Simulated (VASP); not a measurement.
# Li3Ag3Sn2 (R3m) in VASP: a series of runs, part 2 of 2

VASP 6.6.1. The steps go on from the part before.

### 3 Single point, PBEsol

INCAR reads:

```
PREC     = Accurate       # precision mode
ENCUT    = 750            # plane-wave cutoff, eV
EDIFF    = 1E-6           # SCF threshold, eV
ISMEAR   = -1             # smearing method
SIGMA    = 0.1            # smearing width, eV
LREAL    = F              # projectors in reciprocal space
LASPH    = T              # aspherical terms in the spheres
NELM     = 120            # most SCF steps
ALGO     = Normal         # electronic algorithm
ISIF     = 2              # what is computed and relaxed
LWAVE    = F              # write WAVECAR
LCHARG   = F              # write CHGCAR
GGA      = PS             # functional
NBANDS   = 45             # bands
GGA_COMPAT= F
```

KPOINTS reads:

```
regular mesh
0
Gamma
  6 6 6
```

POSCAR reads:

```
Li3Ag3Sn2
1.0
    2.3563321800      1.3604290184      7.6541107700
   -2.3563321800      1.3604290184      7.6541107700
    0.0000000000     -2.7208580368      7.6541107700
Li Ag Sn
3 3 2
Direct
    0.7493209967      0.7493209967      0.7493209967
    0.2505050000      0.2505050000      0.2505050000
    0.1250900000      0.1250900000      0.1250900000
    0.6248120033      0.6248120033      0.6248120033
    0.0010100000      0.0010100000      0.0010100000
    0.4992800033      0.4992800033      0.4992800033
    0.3759190033      0.3759190033      0.3759190033
    0.8740629967      0.8740629967      0.8740629967
```

Potentials or basis: VASP PAW PBE potentials, release 64 (Li_sv, Ag, Sn_d).

Launch:

```
$ cat potpaw_PBE.64/Li_sv/POTCAR potpaw_PBE.64/Ag/POTCAR potpaw_PBE.64/Sn_d/POTCAR > POTCAR
$ mpirun -np 1 vasp_std > vasp.out
```

OUTCAR:

```text
PREC = Accurate
   ENCUT = 750
   EDIFF = 1E-6
   ISMEAR = -1
   LREAL = F
   LASPH = T
   NELM = 120
   ISIF = 2
   GGA = PS

 ion  position               nearest neighbor table
   1  0.749  0.749  0.749-   4 2.86   8 2.86   7 2.87   7 2.87   7 2.87
   2  0.251  0.251  0.251-   4 2.88   4 2.88   4 2.88   7 2.88   8 2.90   8 2.90   8 2.90
   3  0.125  0.125  0.125-   5 2.85   6 2.88   6 2.88   6 2.88
   4  0.625  0.625  0.625-   1 2.86   2 2.88   2 2.88   2 2.88   6 2.88   5 2.89   5 2.89   5 2.89
                             8 3.34   8 3.34   8 3.34   7 3.34   7 3.34   7 3.34
   5  0.001  0.001  0.001-   3 2.85   7 2.88   7 2.88   7 2.88   4 2.89   4 2.89   4 2.89   8 2.91

   6  0.499  0.499  0.499-   7 2.83   3 2.88   3 2.88   3 2.88   4 2.88   8 2.88   8 2.88   8 2.88

   7  0.376  0.376  0.376-   6 2.83   1 2.87   1 2.87   1 2.87   2 2.88   5 2.88   5 2.88   5 2.88
                             4 3.34   4 3.34   4 3.34
   8  0.874  0.874  0.874-   1 2.86   6 2.88   6 2.88   6 2.88   2 2.90   2 2.90   2 2.90   5 2.91
                             4 3.34   4 3.34   4 3.34

  LATTYP: Found a trigonal (rhomboedric) cell.
 ALAT       =     8.1233293751
 COS(alpha) =     0.8317190718

  Lattice vectors:

 A1 = (   2.3563321800,   1.3604290184,   7.6541107700)
 A2 = (  -2.3563321800,   1.3604290184,   7.6541107700)
 A3 = (   0.0000000000,  -2.7208580368,   7.6541107700)

Analysis of symmetry for initial positions (statically):
=====================================================================
 Subroutine PRICEL returns:
 Original cell was already a primitive cell.

 Routine SETGRP: Setting up the symmetry group for a
 trigonal (rhombohedral) supercell.

 Subroutine GETGRP returns: Found  6 space group operations
 (whereof  6 operations were pure point group operations)
 out of a pool of 12 trial point group operations.

The static configuration has the point symmetry C_3v.

Analysis of symmetry for dynamics (positions and initial velocities):
[... 148 lines left out ...]
   GGA     = PS    functional components
   LHFCALC =     F    Hartree Fock is set to
   AEXX    =    0.0000 exact exchange contribution
   IVDW    =     0    specifies the selected vdW correction
   LEPSILON=     F    determine dielectric tensor
   LRPA    =     F    only Hartree local field effects (RPA)
 non-spin polarized calculation
  energy-cutoff  :      750.00
  volume of cell :      147.22
 maximum number of plane-waves:      6917
 NGX is ok and might be reduce to    80
   NGX = 37   NGY = 37   NGZ = 37

 number of electron      70.0000003 magnetization

 Free energy of the ion-electron system (eV)
  ---------------------------------------------------
  ext. energy  EPLUGINS =         0.00000000
  ---------------------------------------------------
  free energy    TOTEN  =       -26.65937440 eV

  energy without entropy =      -26.58632400  energy(sigma->0) =      -26.62284920

 E-fermi :   6.2805     XC(G=0): -10.4383

 val. band max:        6.2611614324   @ k =  -0.3333   0.1667  -0.0000
 cond. band min:       6.3014503688   @ k =   0.1667   0.0000   0.0000
 fundamental gap:      0.0402889364
 Fermi energy:         6.2804990256

 k-point     1 :       0.0000    0.0000    0.0000
  band No.  band energies     occupation
      1     -39.4721      2.00000
      2     -39.4154      2.00000
      3     -39.3597      2.00000
      4     -14.8102      2.00000
      5     -14.8016      2.00000
      6     -14.8016      2.00000
[... 1141 lines left out ...]
     44      12.6113      0.00000
     45      12.8044      0.00000

 [... further k-points ...]

------------------------ aborting loop because EDIFF is reached ----------------------------------------

  FORCE on cell =-STRESS in cart. coord.  units (eV):
  Direction    XX          YY          ZZ          XY          YZ          ZX
  --------------------------------------------------------------------------------------
  -------------------------------------------------------------------------------------
  Total       -3.2110970     -3.2110970     -3.1168266      0.0000000      0.0000000      0.0000000
  in kB      -34.9466550    -34.9466550    -33.9207020      0.0000000      0.0000000      0.0000000
  external PRESSURE =     -34.6046707 kB  Pullay stress =       0.0000000 kB

 VOLUME and BASIS-vectors are now :
 -----------------------------------------------------------------------------
  energy-cutoff  :      750.00
  volume of cell :      147.22
      direct lattice vectors                 reciprocal lattice vectors
     2.356332180  1.360429018  7.654110770     0.212194191  0.122510373  0.043549583
    -2.356332180  1.360429018  7.654110770    -0.212194191  0.122510373  0.043549583
     0.000000000 -2.720858037  7.654110770     0.000000000 -0.245020746  0.043549583

 POSITION                                       TOTAL-FORCE (eV/Angst)
 -----------------------------------------------------------------------------------
      0.00000      0.00000     17.20616         0.000000      0.000000     -0.105500
      0.00000      0.00000      5.75218         0.000000      0.000000      0.087007
      0.00000      0.00000      2.87236         0.000000     -0.000000      0.020261
      0.00000      0.00000     14.34714         0.000000      0.000000     -0.003764
      0.00000      0.00000      0.02319         0.000000     -0.000000     -0.056215
      0.00000      0.00000     11.46463         0.000000      0.000000      0.113123
      0.00000      0.00000      8.63198         0.000000      0.000000     -0.084823
      0.00000      0.00000     20.07052         0.000000      0.000000      0.029912
 -----------------------------------------------------------------------------------
    total drift:                               -0.000000     -0.000000      0.000120

  FREE ENERGIE OF THE ION-ELECTRON SYSTEM (eV)
  ---------------------------------------------------
  free  energy   TOTEN  =       -26.6593744044 eV

  energy  without entropy=      -26.5863240019  energy(sigma->0) =      -26.62284920
```

OSZICAR:

```text
N       E                     dE             d eps       ncg     rms          rms(c)
DAV:   1     0.806538952365E+03    0.80654E+03   -0.39839E+04  3069   0.253E+03
DAV:   2     0.835897752770E+02   -0.72295E+03   -0.69716E+03  2880   0.699E+02
DAV:   3    -0.164120811773E+02   -0.10000E+03   -0.97413E+02  2980   0.191E+02
DAV:   4    -0.281435217545E+02   -0.11731E+02   -0.11583E+02  4883   0.479E+01
DAV:   5    -0.290916462216E+02   -0.94812E+00   -0.94208E+00  4191   0.138E+01    0.104E+01
DAV:   6    -0.267972997001E+02    0.22943E+01   -0.12658E+01  3676   0.245E+01    0.717E+00
DAV:   7    -0.267001751890E+02    0.97125E-01   -0.88336E-01  3390   0.683E+00    0.333E+00
DAV:   8    -0.266651024513E+02    0.35073E-01   -0.12200E-01  3832   0.256E+00    0.783E-01
DAV:   9    -0.266596362380E+02    0.54662E-02   -0.16742E-02  3851   0.878E-01    0.171E-01
DAV:  10    -0.266593751710E+02    0.26107E-03   -0.22490E-03  4320   0.320E-01    0.541E-02
DAV:  11    -0.266593731793E+02    0.19917E-05   -0.93901E-05  3990   0.738E-02    0.205E-02
DAV:  12    -0.266593745852E+02   -0.14059E-05   -0.12425E-05  3855   0.269E-02    0.627E-03
DAV:  13    -0.266593744044E+02    0.18085E-06   -0.14008E-06  2046   0.107E-02
   1 F= -.26659374E+02 E0= -.26622849E+02  d E =-.730504E-01
```

It took 20 min on 1 thread of Intel Xeon Platinum 8488C (Sapphire Rapids), shared host; peak memory 1.1 GiB.

What came out:

| Property | Result |
| --- | --- |
| Free energy | -26.6594 eV |
| Pressure | -3.5 GPa |
| Largest force | 0.113 eV/Å |
| Band gap on the k mesh | zero (bands 35 and 36 overlap by 2.61 eV) |

Forces on the atoms (eV/Å):
```
Li   0.000  0.000 -0.105
Li   0.000  0.000  0.087
Li   0.000  0.000  0.020
Ag   0.000  0.000 -0.004
Ag   0.000  0.000 -0.056
Ag   0.000  0.000  0.113
Sn   0.000  0.000 -0.085
Sn   0.000  0.000  0.030
```

Stress tensor (GPa, compression positive):
```
-3.49  0.00  0.00
 0.00 -3.49  0.00
 0.00  0.00 -3.39
```

Caveat: the cell stands under tension; the PAW data sets were made with another functional, which shifts forces and pressure a little; spin-orbit coupling is left out, which moves the levels of the heavy elements.
